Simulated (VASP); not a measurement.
# Li2FeS2 (P-3m1) in VASP: notebook

Li2FeS2 is run at these levels: PBEsol; tasks: single point.

Everything below comes from runs of VASP 6.6.1. Logs are shortened: lines on timing, memory, paths and dates and some standing lists are left out, and cuts for length are marked.

### 1 The cell of the first run

Symmetry: P-3m1, No. 164, trigonal system. Conventional cell: a = 3.835 Å, b = 3.835 Å, c = 6.290 Å, α = 90.00°, β = 90.00°, γ = 120.00°. Within 3.2 Å of Li (site symmetry 3m) lie 4 S at 2.38 to 2.70 Å and 3 Li at 2.87 Å and 3 Fe at 3.14 Å. Fe (site symmetry -3m) has 6 S at 2.60 Å and 6 Li at 3.14 Å within 3.4 Å. Within 3.1 Å of S (site symmetry 3m) lie 4 Li at 2.38 to 2.70 Å and 3 Fe at 2.60 Å.

### 2 Single point, PBEsol, collinear spin, ferromagnetic start (16.02 Å³/atom)

INCAR

```
SYSTEM = Li2FeS2
PREC = Accurate
ENCUT = 520
EDIFF = 1E-7
ISMEAR = 0
SIGMA = 0.1
LREAL = .FALSE.
LASPH = .TRUE.
NELM = 150
ALGO = Normal
ISIF = 2
LWAVE = .FALSE.
LCHARG = .TRUE.
ISPIN = 2
MAGMOM = 0 0 3.72 0.17 0.17
LORBIT = 11
LMAXMIX = 4
GGA = PS
LELF = .TRUE.
LVHAR = .TRUE.
NBANDS = 25
```

KPOINTS

```
Automatic mesh
0
G
  12 12 6
  0 0 0
```

POSCAR

```
Li2FeS2
1.0
    3.8345174316      0.0000000000      0.0000000000
   -1.9172587158      3.3207895070      0.0000000000
    0.0000000000      0.0000000000      6.2904566741
Li Fe S
2 1 2
Direct
    0.3333333333      0.6666666667      0.3543046110
    0.6666666667      0.3333333333      0.6456953890
    0.0000000000      0.0000000000      0.0000000000
    0.3333333333      0.6666666667      0.7829550259
    0.6666666667      0.3333333333      0.2170449741
```

Potentials or basis: VASP PAW PBE potentials, release 64 (Li_sv, Fe, S).

Launch:

```
cat potpaw_PBE.64/Li_sv/POTCAR potpaw_PBE.64/Fe/POTCAR potpaw_PBE.64/S/POTCAR > POTCAR
mpirun -np 1 vasp_std > vasp.out
```

OUTCAR:

```text
SYSTEM = Li2FeS2
   PREC = Accurate
   ENCUT = 520
   EDIFF = 1E-7
   ISMEAR = 0
   LREAL = .FALSE.
   LASPH = .TRUE.
   NELM = 150
   ISIF = 2
   ISPIN = 2
   LORBIT = 11
   GGA = PS

 ion  position               nearest neighbor table
   1  0.333  0.667  0.354-   5 2.38   5 2.38   5 2.38   4 2.70
   2  0.667  0.333  0.646-   4 2.38   4 2.38   4 2.38   5 2.70
   3  0.000  0.000  0.000-   4 2.60   5 2.60   4 2.60   5 2.60   5 2.60   4 2.60
   4  0.333  0.667  0.783-   2 2.38   2 2.38   2 2.38   3 2.60   3 2.60   3 2.60   1 2.70
   5  0.667  0.333  0.217-   1 2.38   1 2.38   1 2.38   3 2.60   3 2.60   3 2.60   2 2.70

  LATTYP: Found a hexagonal cell.
 ALAT       =     3.8345174316
 C/A-ratio  =     1.6404819606

  Lattice vectors:

 A1 = (   3.8345174316,   0.0000000000,   0.0000000000)
 A2 = (  -1.9172587158,   3.3207895070,   0.0000000000)
 A3 = (   0.0000000000,   0.0000000000,   6.2904566741)

Analysis of symmetry for initial positions (statically):
=====================================================================
 Subroutine PRICEL returns:
 Original cell was already a primitive cell.

 Routine SETGRP: Setting up the symmetry group for a
 hexagonal supercell.

 Subroutine GETGRP returns: Found 12 space group operations
 (whereof 12 operations were pure point group operations)
 out of a pool of 24 trial point group operations.

The static configuration has the point symmetry D_3d.

Analysis of symmetry for dynamics (positions and initial velocities):
=====================================================================
 Subroutine PRICEL returns:
 Original cell was already a primitive cell.

 Routine SETGRP: Setting up the symmetry group for a
 hexagonal supercell.

 Subroutine GETGRP returns: Found 12 space group operations
 (whereof 12 operations were pure point group operations)
 out of a pool of 24 trial point group operations.

The dynamic configuration has the point symmetry D_3d.

Analysis of structural, dynamic, and magnetic symmetry:
=====================================================================
 Subroutine PRICEL returns:
 Original cell was already a primitive cell.

 Routine SETGRP: Setting up the symmetry group for a
 hexagonal supercell.

 Subroutine GETGRP returns: Found 12 space group operations
 (whereof 12 operations were pure point group operations)
 out of a pool of 24 trial point group operations.

The overall configuration has the point symmetry D_3d.

 Subroutine INISYM returns: Found 12 space group operations
 (whereof 12 operations are pure point group operations),
 and found     1 'primitive' translations

----------------------------------------------------------------------------------------

                                     Primitive cell

  volume of cell :      80.1003

  direct lattice vectors                    reciprocal lattice vectors
     3.834517432  0.000000000  0.000000000     0.260789009  0.150566604  0.000000000
    -1.917258716  3.320789507  0.000000000     0.000000000  0.301133209  0.000000000
     0.000000000  0.000000000  6.290456674     0.000000000  0.000000000  0.158970970

  length of vectors
     3.834517432  3.834517432  6.290456674     0.301133209  0.301133209  0.158970970

  position of ions in fractional coordinates (direct lattice)
     0.333333333  0.666666667  0.354304611
     0.666666667  0.333333333  0.645695389
     0.000000000  0.000000000  0.000000000
     0.333333333  0.666666667  0.782955026
     0.666666667  0.333333333  0.217044974

  ion indices of the primitive-cell ions
   primitive index   ion index
                 1           1
                 2           2
                 3           3
                 4           4
                 5           5

----------------------------------------------------------------------------------------

 KPOINTS: Automatic mesh

Automatic generation of k-mesh.
 Grid dimensions read from file:
 generate k-points for:   12   12    6

 Generating k-lattice:

  Cartesian coordinates                     Fractional coordinates (reciprocal lattice)
     0.021732417  0.012547217  0.000000000     0.083333333 -0.000000000  0.000000000
     0.000000000  0.025094434  0.000000000     0.000000000  0.083333333  0.000000000
     0.000000000  0.000000000  0.026495162     0.000000000  0.000000000  0.166666667

  Length of vectors
     0.025094434  0.025094434  0.026495162

  Shift w.r.t. Gamma in fractional coordinates (k-lattice)
     0.000000000  0.000000000  0.000000000

 Subroutine IBZKPT returns following result:
 ===========================================

 Found    100 irreducible k-points:

 Following reciprocal coordinates:
            Coordinates               Weight
  0.000000  0.000000  0.000000      1.000000
  0.083333 -0.000000  0.000000      6.000000
  0.166667  0.000000  0.000000      6.000000
  0.250000 -0.000000  0.000000      6.000000
  0.333333  0.000000  0.000000      6.000000
  0.416667 -0.000000  0.000000      6.000000
[... 16 lines left out ...]
  0.166667  0.000000  0.166667      6.000000
  0.000000  0.166667  0.166667      6.000000
 [... further k-points ...]
   k-points           NKPTS =    100   k-points in BZ     NKDIM =    100   number of bands    NBANDS=     25
   number of dos      NEDOS =    301   number of ions     NIONS =      5
   total plane-waves  NPLWV =  43200
   dimension x,y,z NGX =    30 NGY =   30 NGZ =   48
   dimension x,y,z NGXF=    60 NGYF=   60 NGZF=   96
   ions per type =               2   1   2
   NGX,Y,Z   is equivalent  to a cutoff of  13.01, 13.01, 12.69 a.u.
   NGXF,Y,Z  is equivalent  to a cutoff of  26.01, 26.01, 25.37 a.u.
 SYSTEM =  Li2FeS2
   PREC   = accura    normal or accurate (medium, high low for compatibility)
   ISTART =      0    job   : 0-new  1-cont  2-samecut
   ICHARG =      2    charge: 1-file 2-atom 10-const
   ISPIN  =      2    spin polarized calculation?
   LNONCOLLINEAR =      F non collinear calculations
   LSORBIT =      F    spin-orbit coupling
   LASPH  =      T    aspherical Exc in radial PAW
   ENCUT  =  520.0 eV  38.22 Ry    6.18 a.u.   7.13  7.13 11.70*2*pi/ulx,y,z
   NELM   =    150;   NELMIN=  2; NELMDL= -5     # of ELM steps
   EDIFF  = 0.1E-06   stopping-criterion for ELM
   LREAL  =      F    real-space projection
   EDIFFG = 0.1E-05   stopping-criterion for IOM
   NSW    =      0    number of steps for IOM
   IBRION =     -1    ionic relax: 0-MD 1-quasi-New 2-CG
   NFREE  =      0    steps in history (QN), initial steepest desc. (CG)
   ISIF   =      2    stress and relaxation
   ISYM   =      2    0-nonsym 1-usesym 2-fastsym
   POTIM  = 0.5000    time-step for ionic-motion
   TEBEG  =    0.0;   TEEND  =   0.0 temperature during run
   PSTRESS=    0.0 pullay stress
   NELECT =      26.0000    total number of electrons
   NUPDOWN=      -1.0000    fix difference up-down
   EMIN   =  10.00;   EMAX   =-10.00  energy-range for DOS
   EFERMI =   0.00;   METHOD = LEGACY
   ISMEAR =     0;   SIGMA  =   0.10  broadening in eV -4-tet -1-fermi 0-gaus
   EFERMI_NEDOS =   21; number of points for ismear=-14 and -15
   IALGO  =     38    algorithm
   IMIX   =      4    mixing-type and parameters
     AMIX     =   0.40;   BMIX     =  1.00
     AMIX_MAG =   1.60;   BMIX_MAG =  1.00
  volume/ion in A,a.u.               =      16.02       108.11
  Fermi-wavevector in a.u.,A,eV,Ry     =   1.125092  2.126115 17.222677  1.265831
  Thomas-Fermi vector in A             =   2.261767
   LORBIT       =     11    0 simple, 1 ext, 2 COOP (PROOUT), +10 PAW based schemes
   GGA     = PS    functional components
   LHFCALC =     F    Hartree Fock is set to
   AEXX    =    0.0000 exact exchange contribution
   IVDW    =     0    specifies the selected vdW correction
   LEPSILON=     F    determine dielectric tensor
   LRPA    =     F    only Hartree local field effects (RPA)
 spin polarized calculation
 Gauss-broadening in eV      SIGMA  =   0.10
  energy-cutoff  :      520.00
  volume of cell :       80.10
 maximum number of plane-waves:      2202
 NGX is ok and might be reduce to    30
   NGX = 15   NGY = 15   NGZ = 23

 number of electron      25.9999975 magnetization       4.0001004

 Free energy of the ion-electron system (eV)
  ---------------------------------------------------
  ext. energy  EPLUGINS =         0.00000000
  ---------------------------------------------------
  free energy    TOTEN  =       -25.35657939 eV

  energy without entropy =      -25.34430448  energy(sigma->0) =      -25.35044194

 E-fermi :   3.9087     XC(G=0):  -9.5922

 val. band max:        3.8972951373   @ k =   0.1667   0.0000   0.1667
 cond. band min:       3.9257359239   @ k =  -0.0833   0.2500   0.3333
 fundamental gap:      0.0284407866
 Fermi energy:         3.9087113039

 spin component 1

 k-point     1 :       0.0000    0.0000    0.0000
  band No.  band energies     occupation
      1     -41.2297      1.00000
      2     -41.2091      1.00000
      3      -9.6360      1.00000
      4      -8.5361      1.00000
      5      -1.6718      1.00000
      6      -0.5275      1.00000
[... 17 lines left out ...]
     24      12.8599      0.00000
     25      13.2538      0.00000

 k-point     2 :       0.0833   -0.0000    0.0000
  band No.  band energies     occupation
      1     -41.2293      1.00000
      2     -41.2093      1.00000
      3      -9.5900      1.00000
      4      -8.5242      1.00000
      5      -1.6162      1.00000
      6      -0.5613      1.00000
[... 17 lines left out ...]
     24      12.4850      0.00000
     25      12.8542      0.00000
[... 586 lines left out ...]
     24      11.9781      0.00000
     25      13.1645      0.00000

 k-point    24 :       0.0000    0.1667    0.1667
  band No.  band energies     occupation
      1     -41.2281      1.00000
      2     -41.2099      1.00000
      3      -9.4359      1.00000
      4      -8.5299      1.00000
      5      -1.3346      1.00000
      6      -0.6567      1.00000
[... 17 lines left out ...]
     24      12.4783      0.00000
     25      12.8485      0.00000

 [... further k-points ...]

 spin component 2

 k-point     1 :       0.0000    0.0000    0.0000
  band No.  band energies     occupation
      1     -41.2126      1.00000
      2     -41.1921      1.00000
      3      -9.4113      1.00000
      4      -8.3276      1.00000
      5      -1.2416      1.00000
      6       1.0197      1.00000
[... 17 lines left out ...]
     24      13.3042      0.00000
     25      13.7128      0.00000

 k-point     2 :       0.0833   -0.0000    0.0000
  band No.  band energies     occupation
      1     -41.2121      1.00000
      2     -41.1923      1.00000
      3      -9.3658      1.00000
      4      -8.3138      1.00000
      5      -1.1883      1.00000
      6       0.8731      1.00000
[... 17 lines left out ...]
     24      12.9083      0.00000
     25      13.2818      0.00000
[... 586 lines left out ...]
     24      12.3393      0.00000
     25      13.5847      0.00000

 k-point    24 :       0.0000    0.1667    0.1667
  band No.  band energies     occupation
      1     -41.2109      1.00000
      2     -41.1930      1.00000
      3      -9.2130      1.00000
      4      -8.3142      1.00000
      5      -0.8942      1.00000
      6       0.4636      1.00000
[... 17 lines left out ...]
     24      12.8163      0.00000
     25      13.2315      0.00000

 [... further k-points ...]

------------------------ aborting loop because EDIFF is reached ----------------------------------------

  FORCE on cell =-STRESS in cart. coord.  units (eV):
  Direction    XX          YY          ZZ          XY          YZ          ZX
  --------------------------------------------------------------------------------------
  -------------------------------------------------------------------------------------
  Total       -2.3924881     -2.3924881     -2.4159142      0.0000000      0.0000000      0.0000000
  in kB      -47.8548682    -47.8548682    -48.3234402      0.0000000      0.0000000      0.0000000
  external PRESSURE =     -48.0110589 kB  Pullay stress =       0.0000000 kB

 VOLUME and BASIS-vectors are now :
 -----------------------------------------------------------------------------
  energy-cutoff  :      520.00
  volume of cell :       80.10
      direct lattice vectors                 reciprocal lattice vectors
     3.834517432  0.000000000  0.000000000     0.260789009  0.150566604  0.000000000
    -1.917258716  3.320789507  0.000000000     0.000000000  0.301133209  0.000000000
     0.000000000  0.000000000  6.290456674     0.000000000  0.000000000  0.158970970

 POSITION                                       TOTAL-FORCE (eV/Angst)
 -----------------------------------------------------------------------------------
     -0.00000      2.21386      2.22874         0.000000      0.000000      0.005408
      1.91726      1.10693      4.06172        -0.000000     -0.000000     -0.005408
      0.00000      0.00000      0.00000        -0.000000      0.000000      0.000000
     -0.00000      2.21386      4.92514        -0.000000      0.000000      0.001697
      1.91726      1.10693      1.36531         0.000000     -0.000000     -0.001697
 -----------------------------------------------------------------------------------
    total drift:                               -0.000000      0.000000     -0.000000

  FREE ENERGIE OF THE ION-ELECTRON SYSTEM (eV)
  ---------------------------------------------------
  free  energy   TOTEN  =       -25.3565793941 eV

  energy  without entropy=      -25.3443044789  energy(sigma->0) =      -25.35044194

 total charge

# of ion       s       p       d       tot
------------------------------------------
    1        2.022   0.065   0.000   2.087
    2        2.022   0.065   0.000   2.087
    3        0.290   0.291   6.027   6.608
    4        1.313   2.407   0.000   3.720
    5        1.313   2.407   0.000   3.720
--------------------------------------------------
tot          6.960   5.235   6.027  18.222

 magnetization (x)

# of ion       s       p       d       tot
------------------------------------------
    1        0.003   0.005   0.000   0.008
    2        0.003   0.005   0.000   0.008
    3        0.019   0.020   3.396   3.435
    4        0.015   0.123   0.000   0.138
    5        0.015   0.123   0.000   0.138
--------------------------------------------------
tot          0.056   0.275   3.396   3.727
```

Wall time 17 min (1 thread of Intel Xeon 8259CL, shared host); peak memory 0.44 GiB.

What came out:

* Free energy: -25.3566 eV
* Largest force: 0.005 eV/Å
* Band gap on the k mesh: zero (filled and empty bands overlap)
* Net moment: 4.00 μB per cell
* Site moments: Li +0.01; Fe +3.44; S +0.14 μB
* Valence electrons inside the program's atomic spheres: Li 2.09; Fe 6.61; S 3.72

Forces on the atoms (eV/Å):
```
Li   0.000  0.000  0.005
Li   0.000  0.000 -0.005
Fe   0.000  0.000  0.000
S    0.000  0.000  0.002
S    0.000  0.000 -0.002
```

Levels at points of the mesh, in eV from the Fermi level:
Spin up:
| k point | band 12 | band 13 | band 14 | band 15 | band 16 | band 17 | band 18 | band 19 |
| --- | --- | --- | --- | --- | --- | --- | --- | --- |
| (0.00, 0.00, 0.00) | -1.62 | -1.34 | -0.76 | -0.76 | 2.10 | 3.52 | 5.22 | 5.22 |
| (0.50, 0.00, 0.00) | -3.00 | -2.76 | -1.20 | -0.70 | 3.25 | 3.90 | 4.22 | 5.35 |
| (0.00, 0.00, 0.50) | -1.79 | -1.79 | -0.56 | -0.56 | 3.26 | 3.84 | 4.53 | 4.89 |
| (0.50, 0.00, 0.50) | -2.82 | -2.52 | -1.06 | -1.06 | 2.52 | 3.17 | 4.68 | 5.75 |
Spin down:
```csv
k point,band 8,band 9,band 10,band 11,band 12,band 13,band 14,band 15
"(0.00, 0.00, 0.00)",-1.40,-1.40,-1.14,-0.31,-0.31,0.17,1.33,1.33
"(0.50, 0.00, 0.00)",-3.01,-2.98,-2.77,-0.36,0.17,0.36,1.31,1.38
"(0.00, 0.00, 0.50)",-2.81,-1.57,-1.57,-0.32,-0.32,0.29,1.53,1.53
"(0.50, 0.00, 0.50)",-2.87,-2.77,-2.31,-0.45,0.17,0.36,1.11,1.44
```

Caveat: the cutoff is under 1.25 times the usual one of these potentials, so pressure, stress and relaxed cells hold a basis-set (Pulay) error; the PAW data sets were made with another functional, which shifts forces and pressure a little; a cell with one magnetic atom can't hold antiferromagnetic order, which such compounds often take. With open d or f shells a metallic result of PBEsol can be an artefact of self-interaction; +U or a hybrid may open a gap.

### 3 Single point, PBEsol, collinear spin, ferromagnetic start (15.44 Å³/atom)

This run uses another cell than the first one, of 15.44 Å³/atom.

INCAR

```
SYSTEM = Li2FeS2
ALGO     = Normal         ! electronic algorithm
EDIFF    = 1E-7           ! SCF threshold, eV
ENCUT    = 520            ! plane-wave cutoff, eV
GGA      = PS             ! functional
ISIF     = 2              ! what is computed and relaxed
ISMEAR   = 0              ! smearing method
ISPIN    = 2              ! spin polarisation
LASPH    = .True.         ! aspherical terms in the spheres
LCHARG   = .False.        ! write CHGCAR
LMAXMIX  = 4              ! l up to which the mixer works
LORBIT   = 11             ! projections on sites
LREAL    = .False.        ! projectors in reciprocal space
LWAVE    = .False.        ! write WAVECAR
MAGMOM   = 0 0 3.72 0.17 0.17 ! initial moments
NBANDS   = 25             ! bands
NELM     = 150            ! most SCF steps
PREC     = Accurate       ! precision mode
SIGMA    = 0.1            ! smearing width, eV
```

KPOINTS

```
k-points
0
Gamma
  12 12 6
  0 0 0
```

POSCAR

```
Li2FeS2
1.0
    3.7987430085      0.0000000000      0.0000000000
   -1.8993715043      3.2898079478      0.0000000000
    0.0000000000      0.0000000000      6.1764219949
Li Fe S
2 1 2
Direct
    0.3333333333      0.6666666667      0.3586603886
    0.6666666667      0.3333333333      0.6413396114
    0.0000000000      0.0000000000      0.0000000000
    0.3333333333      0.6666666667      0.7806419542
    0.6666666667      0.3333333333      0.2193580458
```

Potentials or basis: VASP PAW PBE potentials, release 64 (Li_sv, Fe, S).

Launch:

```
cat potpaw_PBE.64/Li_sv/POTCAR potpaw_PBE.64/Fe/POTCAR potpaw_PBE.64/S/POTCAR > POTCAR
mpirun -np 1 vasp_std > vasp.out
```

It took 11 min on 1 thread of Intel Xeon 8259CL, shared host; peak memory 0.42 GiB.

It converged, with:

```yaml
Free_energy: -25.4287 eV
Band_gap_on_the_k_mesh: zero (filled and empty bands overlap)
Net_moment: 4.00 μB per cell
Site_moments: Li +0.01; Fe +3.42; S +0.14 μB
Valence_electrons_inside_the_program's_atomic_spheres: Li 2.10; Fe 6.64; S 3.73
```

Levels at points of the mesh, in eV from the Fermi level:
Spin up:
| k point | band 11 | band 12 | band 13 | band 14 | band 15 | band 16 | band 17 | band 18 | band 19 | band 20 |
| --- | --- | --- | --- | --- | --- | --- | --- | --- | --- | --- |
| (0.00, 0.00, 0.00) | -1.63 | -1.63 | -1.33 | -0.73 | -0.73 | 2.34 | 3.59 | 5.25 | 5.25 | 5.80 |
| (0.50, 0.00, 0.00) | -3.20 | -2.99 | -2.75 | -1.18 | -0.64 | 3.35 | 3.95 | 4.33 | 5.31 | 6.64 |
| (0.00, 0.00, 0.50) | -2.61 | -1.82 | -1.82 | -0.50 | -0.50 | 3.28 | 4.07 | 4.84 | 4.89 | 4.89 |
| (0.50, 0.00, 0.50) | -3.00 | -2.82 | -2.57 | -1.05 | -1.01 | 2.54 | 3.29 | 4.80 | 5.85 | 7.45 |
Spin down:
```
           k point  band 8  band 9  band 10  band 11  band 12  band 13  band 14  band 15
(0.00, 0.00, 0.00)   -1.40   -1.40    -1.13    -0.32    -0.32     0.15     1.35     1.35
(0.50, 0.00, 0.00)   -3.10   -3.09    -2.83    -0.38     0.17     0.36     1.35     1.44
(0.00, 0.00, 0.50)   -2.88   -1.59    -1.59    -0.34    -0.34     0.29     1.59     1.59
(0.50, 0.00, 0.50)   -2.96   -2.81    -2.36    -0.48     0.17     0.36     1.13     1.51
```

Caveat: the cutoff is under 1.25 times the usual one of these potentials, so pressure, stress and relaxed cells hold a basis-set (Pulay) error; the PAW data sets were made with another functional, which shifts forces and pressure a little; a cell with one magnetic atom can't hold antiferromagnetic order, which such compounds often take.
